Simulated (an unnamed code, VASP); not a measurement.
# Cross-check of SrGeO3 between VASP and the unnamed code, part 2 of 2

One calculation is typed for both programs; each brings its own data sets and cutoff. How far apart do they land?

VASP 6.6.1 and the unnamed code.

So far: The structure; VASP: band structure, HSE06.

## (3) the unnamed code: band structure, HSE06

Level of this step: the unnamed code beside VASP: Kohn-Sham DFT, plane waves, HSE06 (unnamed code).

The unnamed code runs on its default PAW (the set named soft_2) files.

The same cell, functional, mesh and smearing now go to the unnamed code, which takes its cutoff from its data sets.

Contents of input.yaml:

```yaml
crystal:
  lattice:
    - [3.85681, 0.0, 0.0]
    - [0.0, 3.85681, 0.0]
    - [0.0, 0.0, 3.85681]
  atoms:
    - { symbol: Sr, position: [0.0, 0.0, 0.0] }
    - { symbol: Ge, position: [0.5, 0.5, 0.5] }
    - { symbol: O, position: [0.0, 0.5, 0.5] }
    - { symbol: O, position: [0.5, 0.0, 0.5] }
    - { symbol: O, position: [0.5, 0.5, 0.0] }
hamiltonian:
  xc: { exchange: pbe, correlation: pbe, exx: { coeff: 0.25, omega: 0.2 } }
  pseudopotentials: { kind: paw }
kpoints:
  mp_grid: { grid: [4, 4, 4] }
  band_path:
    path:
      - [0.0, 0.0, 0.0]
      - [0.0, 0.28571, 0.0]
      - [0.0, 0.5, 0.0]
      - [0.28571, 0.5, 0.0]
      - [0.42857, 0.42857, 0.0]
      - [0.14286, 0.14286, 0.0]
      - [0.07143, 0.07143, 0.07143]
      - [0.35714, 0.35714, 0.35714]
      - [0.5, 0.5, 0.5]
      - [0.35714, 0.5, 0.35714]
      - [0.07143, 0.5, 0.07143]
      - [0.5, 0.5, 0.14286]
      - [0.5, 0.5, 0.5]
    npoints: 1
scf:
  occupations: { method: gaussian, width: 0.03 }
  n_extra_bands: 8
output:
  forces: true
  stress: true
  eigenvalues: true
```

Launch:

```
$ dft run input.yaml --threads 4 --pin off --max-ram 9216MiB --backend cpu --events-out ev --progress --plain --runs-dir out
```

Numbers of over 12 decimals in the logs are rounded to 6 here.

What it wrote:

```text
Warning: output.stress: scf.convergence.dr2_threshold = 1e-7 eV (the SCF's general default) is looser than the 5e-10 eV advised for a printed stress (1e-10 eV for each atom of the cell: 5). What an SCF threshold leaves in a stress goes as its square root, and in the free energy as the threshold itself, and one threshold admits the most on a small cell: [figures from the program's tests cut] Set scf.convergence.dr2_threshold to 5e-10 eV or tighter. The threshold is an SCF's pass mark: one that does not reach it within its budget of iterations ends unconverged, or closes short of it on a stop that the run arms, and scf.convergence.dr2_threshold's page says what that costs each kind of run
Warning: output.stress: scf.exx.energy_threshold = 1e-6 eV is looser than the 5e-8 eV advised for a stress under a hybrid functional (1e-8 eV for each atom of the cell: 5). Every SCF of the exchange loop can meet its threshold on dr2 while the loop round them stops early: no threshold on dr2 bounds what that leaves in the stress. Set scf.exx.energy_threshold to 5e-8 eV or tighter. The threshold is the loop's pass mark: a loop that does not reach it within its budget of cycles ends unconverged, and scf.exx.energy_threshold's page has the law
scf.n_extra_bands = 8 over 21 filled bands (N_el = 42.0): the run solves 29 bands
Engine: dft, aarch64-unknown-linux-gnu
Pseudopotentials: kind: paw
Pseudopotential: Sr, paw, valence charge 10, recommended cutoff 420 eV (normal), Sr.paw
Pseudopotential: Ge, paw, valence charge 14, recommended cutoff 420 eV (normal), Ge.paw
Pseudopotential: O, paw, valence charge 6, recommended cutoff 420 eV (normal), O.paw
Functional definition: unnamed
  parameter a_1 = 0.25
  parameter omega_1 = 0.2/angstrom
  exchange = pbe_x + (-a_1)*pbe_x_sr(omega_1) + a_1*exact_x_sr(omega_1)
  correlation = pbe_c
Crystal: 5 atoms, lattice volume = 57.370 Å³
Basis set: ecut = 420 eV, 1141 PW (Γ), exchange–correlation on 54×54×54 points (8 copies of the dense FFT grid, shifted against one another)
Bands: 29, of which v1, the nominal top of the filled ones, is band 21 counted from 1 (20 counted from 0)
Symmetry: 48 space group operations
Space group: Pm-3m (ITA 221), of the structure as read, at distance tolerance 3.9e-5 Å
k-points: 10 of 64
Non-local potential: Sr, projectors of the file, l = 0: 3, l = 1: 2, l = 2: 2
Non-local potential: Ge, projectors of the file, l = 0: 2, l = 1: 2, l = 2: 3, l = 3: 1
Non-local potential: O, projectors of the file, l = 0: 2, l = 1: 2, l = 2: 1
PAW form: soft (Blöchl's): semilocal exchange-correlation on the pseudo side does not see the compensation charge
PAW frozen core: Sr, regenerated for the run's functional, and the local potential with it (the file was generated under x = pbe(κ = 0.804, μ = 0.219515), c = pbe(β = 0.066725))
PAW frozen core: Ge, regenerated for the run's functional, and the local potential with it (the file was generated under x = pbe(κ = 0.804, μ = 0.219515), c = pbe(β = 0.066725))
PAW frozen core: O, regenerated for the run's functional, and the local potential with it (the file was generated under x = pbe(κ = 0.804, μ = 0.219515), c = pbe(β = 0.066725))
PAW one-centre angular grid: Sr, 110 points (default); XC on 64 Gauss nodes
PAW one-centre angular grid: Ge, 590 points (default); XC on 64 Gauss nodes
PAW one-centre angular grid: O, 110 points (default); XC on 96 Gauss nodes
Initial density: superposition of atomic densities (neutral atoms: chi_scale 0, normalization atom), corrected by the library's trained network
Initial wavefunctions: pseudopotential atomic-orbital guess
Functional: x = pbe(κ = 0.804, μ = 0.219515), c = pbe(β = 0.066725), warm-up for x = pbe(κ = 0.804, μ = 0.219515) + 0.25 (exact − pbe) at short range (hse, ω = 0.2 Å⁻¹), c = pbe(β = 0.066725)
SCF iter   1: F=—  HF=-9544.902511 eV  |F-HF|=—  |Δ(HF+E_count)|=         —  Δρ=1.72e-3  dr2=8.69e-4  ethr=1.77e-3  ⟨swp⟩=9.4  Hψ=1363  notcnv=0
preconditioner: auto → none  [insulator: Δε(μ)=2.095 eV  Ē_g=20.576 eV  σ=0.030 eV  W_gap=0.68  n_scr=18 (ndim 8)  ℏωp=31.0 eV  f_vac=0.000  D(μ)=1.72/eV (n_scr^D=18)]
SCF iter   2: F=—  HF=-9544.903250 eV  |F-HF|=—  |Δ(HF+E_count)|=   7.39e-4  Δρ=6.87e-4  dr2=9.12e-5  ethr=2.07e-6  ⟨swp⟩=5.3  Hψ=941  notcnv=0  defer=4
iter 3 solved again at ethr=4.83e-9 eV; its pass at ethr=2.17e-7 eV (dr2=2.03e-6 eV) is discarded
SCF iter   3: F=—  HF=-9544.903402 eV  |F-HF|=—  |Δ(HF+E_count)|=   1.52e-4  Δρ=1.32e-4  dr2=2.08e-6  ethr=4.83e-9  ⟨swp⟩=3.9  Hψ=1209  notcnv=0
SCF iter   4: F=—  HF=-9544.903412 eV  |F-HF|=—  |Δ(HF+E_count)|=   9.89e-6  Δρ=2.25e-5  dr2=1.60e-7  ethr=4.83e-9  ⟨swp⟩=3.0  Hψ=683  notcnv=0
SCF iter   5: F=—  HF=-9544.903412 eV  |F-HF|=—  |Δ(HF+E_count)|=   5.54e-8  Δρ=2.65e-6  dr2=1.75e-9  ethr=3.81e-10  ⟨swp⟩=3.0  Hψ=637  notcnv=0
SCF iter   6: F=—  HF=-9544.903412 eV  |F-HF|=—  |Δ(HF+E_count)|=  5.07e-10  Δρ=1.52e-6  dr2=1.07e-9  ethr=4.17e-12  ⟨swp⟩=4.0  Hψ=796  notcnv=0
SCF iter   7: F=-9544.903412 eV  HF=-9544.903412 eV  |F-HF|=2.18e-11  |Δ(HF+E_count)|=  2.29e-10  Δρ=2.71e-7  dr2=3.20e-11  ethr=2.55e-12  ⟨swp⟩=3.0  Hψ=627  notcnv=0
SCF 1 converged in 7 iterations: F = -9544.903412 eV  dr2 = 3.20e-11
  greatest PAW one-centre occupation: 0.999 electrons in one spin orbital (limit 2), on the Ge atom at site 1 (counted from 0), in its partial waves of l = 2
Initial density: handed on by an earlier stage of this run
Initial wavefunctions: those handed on with the density
Functional: x = pbe(κ = 0.804, μ = 0.219515) + 0.25 (exact − pbe) at short range (hse, ω = 0.2 Å⁻¹), c = pbe(β = 0.066725)
Exchange kernel: α = 0.2500, screened, ω = 0.2000 Å⁻¹, Wigner–Seitz truncation, v(0) = 1108.7093 eV·Å³, q-mesh 4×4×4, nearest image of the exchange supercell L = 15.43 Å, pair-density grid 20×20×20, without the augmentation charges, whose exchange is taken in its separable form by FFT convolution over the k-point mesh (sized by the pseudopotential files, 25×25×25 at the most), smooth part of the exact exchange by density-matrix convolution
Frozen-core exchange: fock
iter 1 solved again at ethr=1.22e-4 eV; its pass at ethr=1.00e-1 eV (dr2=5.12e-2 eV) is discarded
SCF iter   1: F=—  HF=-9547.925420 eV  |F-HF|=—  |Δ(HF+E_count)|=         —  Δρ=1.27e-2  dr2=5.93e-2  ethr=1.22e-4  ⟨swp⟩=4.1  Hψ=1398  notcnv=0
preconditioner: auto → none  [insulator: Δε(μ)=1.413 eV  Ē_g=23.587 eV  σ=0.030 eV  W_gap=1.00  n_scr=18 (ndim 8)  ℏωp=31.0 eV  f_vac=0.000  D(μ)=0.00/eV (n_scr^D=0)]
[...]
SCF iter   3: F=—  HF=-9547.900428 eV  |F-HF|=—  |Δ(HF+E_count)|=   2.55e-3  Δρ=2.05e-3  dr2=4.16e-3  ethr=1.79e-5  ⟨swp⟩=3.0  Hψ=666  notcnv=0
SCF iter   4: F=—  HF=-9547.899986 eV  |F-HF|=—  |Δ(HF+E_count)|=   4.42e-4  Δρ=4.02e-4  dr2=2.54e-3  ethr=3.40e-6  ⟨swp⟩=3.0  Hψ=546  notcnv=0
SCF iter   5: F=—  HF=-9547.921240 eV  |F-HF|=—  |Δ(HF+E_count)|=   2.13e-2  Δρ=1.30e-3  dr2=7.20e-4  ethr=9.14e-8  ⟨swp⟩=4.8  Hψ=999  notcnv=0
SCF iter   6: F=—  HF=-9547.920993 eV  |F-HF|=—  |Δ(HF+E_count)|=   2.47e-4  Δρ=8.74e-5  dr2=3.76e-5  ethr=9.14e-8  ⟨swp⟩=4.0  Hψ=744  notcnv=0
SCF iter   7: F=-9547.921226 eV  HF=-9547.921236 eV  |F-HF|=1.04e-5  |Δ(HF+E_count)|=   2.43e-4  Δρ=1.82e-4  dr2=1.61e-5  ethr=2.93e-9  ⟨swp⟩=4.4  Hψ=1032  notcnv=0
SCF 2 stopped early in 7 iterations: F = -9547.921226 eV  dr2 = 1.61e-5
hybrid outer 1: dexx = +2.398e-2 eV, tail = 1.16e-4 eV
Exchange kernel: α = 0.2500, screened, ω = 0.2000 Å⁻¹, Wigner–Seitz truncation, v(0) = 1108.7093 eV·Å³, q-mesh 4×4×4, nearest image of the exchange supercell L = 15.43 Å, pair-density grid 20×20×20, without the augmentation charges, whose exchange is taken in its separable form by FFT convolution over the k-point mesh (sized by the pseudopotential files, 25×25×25 at the most), smooth part of the exact exchange by density-matrix convolution
Frozen-core exchange: fock
SCF iter   1: F=—  HF=-9547.921616 eV  |F-HF|=—  |Δ(HF+E_count)|=         —  Δρ=8.32e-5  dr2=1.84e-6  ethr=1.38e-6  ⟨swp⟩=3.2  Hψ=605  notcnv=0
preconditioner: auto → none  [insulator: Δε(μ)=1.450 eV  Ē_g=23.556 eV  σ=0.030 eV  W_gap=1.00  n_scr=18 (ndim 8)  ℏωp=31.0 eV  f_vac=0.000  D(μ)=0.00/eV (n_scr^D=0)]
SCF iter   2: F=—  HF=-9547.921617 eV  |F-HF|=—  |Δ(HF+E_count)|=   9.10e-7  Δρ=3.35e-5  dr2=6.75e-7  ethr=3.24e-9  ⟨swp⟩=4.0  Hψ=800  notcnv=0
SCF iter   3: F=—  HF=-9547.921617 eV  |F-HF|=—  |Δ(HF+E_count)|=   9.78e-8  Δρ=7.68e-6  dr2=5.30e-7  ethr=3.70e-10  ⟨swp⟩=3.0  Hψ=639  notcnv=0
SCF iter   4: F=—  HF=-9547.921633 eV  |F-HF|=—  |Δ(HF+E_count)|=   1.55e-5  Δρ=1.79e-5  dr2=1.60e-7  ethr=1.93e-11  ⟨swp⟩=5.0  Hψ=1072  notcnv=0
SCF iter   5: F=-9547.921633 eV  HF=-9547.921633 eV  |F-HF|=6.10e-9  |Δ(HF+E_count)|=   5.87e-8  Δρ=4.24e-6  dr2=8.40e-9  ethr=1.93e-11  ⟨swp⟩=4.0  Hψ=826  notcnv=0
SCF 3 converged in 5 iterations: F = -9547.921633 eV  dr2 = 8.40e-9
  Residual-converged pass: ⟨swp⟩=2.1  Hψ=487  notcnv=0  max |occ|·‖R‖ = 2.0e-6 eV (tolerance 2.4e-6 eV)  dr2=8.39e-9  dr2_onsite=2.89e-9  max |Δocc| = 6.5e-263
hybrid outer 2: dexx = +1.270e-6 eV, tail = 5.30e-8 eV, Δε = 3.73e-3 eV (about 1.25e-4 eV left of the loop's levels)
NSCF: frozen V_eff on 13 k-points
hybrid SCF converged: 2 outer / 12 inner (+7 warm-up), last move |dexx| = 1.27e-6 eV, tail = 5.30e-8 eV
Stability not checked: this state was not tested for a lower state beside it, because the functional holds exact exchange (a hybrid, or Hartree-Fock), whose exchange loop this test does not read (fock_operator; see scf.lower_state_search)
Free energy (F): -9547.921633 eV
Frozen-core exchange: fock
Harris-Foulkes:  -9547.921633 eV  (|F-HF|=6.10e-9)
Internal energy: -9547.921633 eV  (E = F + TS)
E sigma→0 (E₀):  -9547.921633 eV
Fermi energy:    9.699905 eV
--- Per-component energies (eV) ---
  E_band       = -216.853091
  E_kinetic    = 889.561381
  E_local      = -3723.139463  (includes V_loc(G=0)·N_el)
  E_nonlocal   = 768.467345
  E_hartree    = 1465.777912
  E_xc         = -377.240178
  E_vxc        = -407.103518  (∫ρ·V_xc dr)
  E_exx        = -137.946901  (= α·E_x^exact, valence–valence)
  E_paw        = -5156.964609  (= ΣΔE_a)
  E_vpaw       = -400.309420  (= ΣTr[D̂ρ^β])
  E_aug_tail   = 0.007952  (compensation charges beyond the density's cutoff)
  E_ewald      = -3275.628104
  E_core_change = -0.816967  (= ΣΔE_core)
  E_smearing   = -0.000000  (= −TS)
  E_closure    = 0.000000  (closes the sum)
  Σ components = -9547.921633   (vs F -9547.921633, Δ=0.00e0)
--- Forces (eV/Å), atoms counted from 1 ---
  atom   1  Sr    -0.00000000    -0.00000000    -0.00000000
  atom   2  Ge     0.00000000    -0.00000000     0.00000000
  atom   3  O      0.00000000     0.00000000    -0.00000000
  atom   4  O      0.00000000    -0.00000000    -0.00000000
  atom   5  O      0.00000000     0.00000000     0.00000000
  max |Σ_I F_I| component: 5.93e-29 eV/Å
--- Stress (GPa, compression-positive) ---
       -8.310089      -0.000000       0.000000
        0.000000      -8.310089      -0.000000
        0.000000       0.000000      -8.310089
  P = ⅓ Tr σ = -8.3101 GPa (-83.101 kbar)
--- Band table (eV; the first three rows and the last of 10) ---
  k-point 0: bands = [... 17 lower, 7.6393, 8.2662, 8.2662, 8.2662, 10.4245, 16.3645, 16.3645, 17.8002, ... 4 higher]
  k-point 1: bands = [... 17 lower, 7.3766, 7.3766, 7.9864, 7.9864, 12.7285, 17.3786, 17.3826, 18.8433, ... 4 higher]
  k-point 2: bands = [... 17 lower, 7.2088, 7.2088, 7.6526, 7.6526, 15.3024, 18.4598, 18.6551, 19.2671, ... 4 higher]
  k-point 9: bands = [... 17 lower, 7.6124, 8.9748, 8.9748, 8.9748, 16.7009, 16.7009, 16.7009, 20.8812, ... 4 higher]
```

The job ended after 38 s (4 threads of Arm Neoverse V1, shared host; peak memory 0.94 GiB; 2.3 min of CPU time).

## (4) Differences

Known differences besides the PAW data sets themselves: exact exchange at q = 0 is treated differently, which shows on coarse meshes; VASP keeps PBE cores, the unnamed code makes them for the functional; the cutoff is 420 eV in the unnamed code and 460 eV in VASP; VASP takes a coarser grid for exact exchange (PRECFOCK = Fast). Total energies have different zeros and are not compared.

Both answers:

| quantity | unnamed code | VASP | difference |
| --- | --- | --- | --- |
| gap over the path points (eV) | 1.450 | 1.437 | +0.012 |

Levels at points of the path, from each program's valence-band top (eV; 4 filled, then empty):

| k (reciprocal lattice) | unnamed code | VASP |
| --- | --- | --- |
| 0.000 0.000 0.000 | -1.33 -0.71 -0.71 -0.71 1.45 7.39 7.39 | -1.33 -0.72 -0.72 -0.72 1.44 7.35 7.35 |
| 0.000 0.286 0.000 | -1.65 -1.65 -1.06 -1.06 4.25 8.64 8.66 | -1.65 -1.65 -1.07 -1.07 4.24 8.60 8.63 |
| 0.000 0.500 0.000 | -1.77 -1.77 -1.32 -1.32 6.33 9.48 9.68 | -1.77 -1.77 -1.33 -1.33 6.33 9.45 9.64 |
| 0.286 0.500 0.000 | -2.13 -1.92 -1.27 -0.54 7.41 9.99 10.66 | -2.15 -1.93 -1.29 -0.54 7.41 9.95 10.62 |
| 0.429 0.429 0.000 | -2.22 -2.01 -1.31 -0.18 8.37 10.16 10.44 | -2.23 -2.02 -1.33 -0.19 8.37 10.13 10.40 |
| 0.143 0.143 0.000 | -1.55 -1.31 -0.92 -0.68 3.04 8.03 8.12 | -1.55 -1.31 -0.94 -0.69 3.02 8.00 8.08 |
| 0.071 0.071 0.071 | -1.30 -1.28 -0.73 -0.73 2.17 7.66 7.66 | -1.31 -1.27 -0.74 -0.74 2.15 7.62 7.62 |
| 0.357 0.357 0.357 | -2.38 -0.45 -0.45 -0.28 7.46 9.10 9.10 | -2.40 -0.46 -0.46 -0.28 7.45 9.07 9.07 |
| 0.500 0.500 0.500 | -1.36 0.00 0.00 0.00 7.73 7.73 7.73 | -1.38 0.00 0.00 0.00 7.70 7.70 7.70 |
| 0.357 0.500 0.357 | -1.70 -0.43 -0.41 -0.17 7.91 8.47 8.86 | -1.71 -0.43 -0.42 -0.17 7.89 8.45 8.83 |

Among the levels compared (up to four filled and three empty ones at each point), filled levels agree within 18 meV and empty ones within 44 meV.

## (5) What came out

- difference in gap over the path points (band structure, HSE06): 0.012 eV

The difference in gap over the path points is 0.012 eV (band structure, HSE06), within the 0.08 eV picked in this series as the mark of a large difference. How closely two codes agree says nothing of how well the functional describes the real material.

[Lines on the potential files, build, host, timing and source positions are cut from VASP's logs without a mark.]

[Logs are printed without paths, hosts, clocks, repeated set-up lines and the standing remarks that a program may print on its own settings, such as how far it seeks lower states.]

[Hosts, paths, dates, database ids (printed as entryN), source tags and the programs' standing remarks are cut or masked in the printed files.]
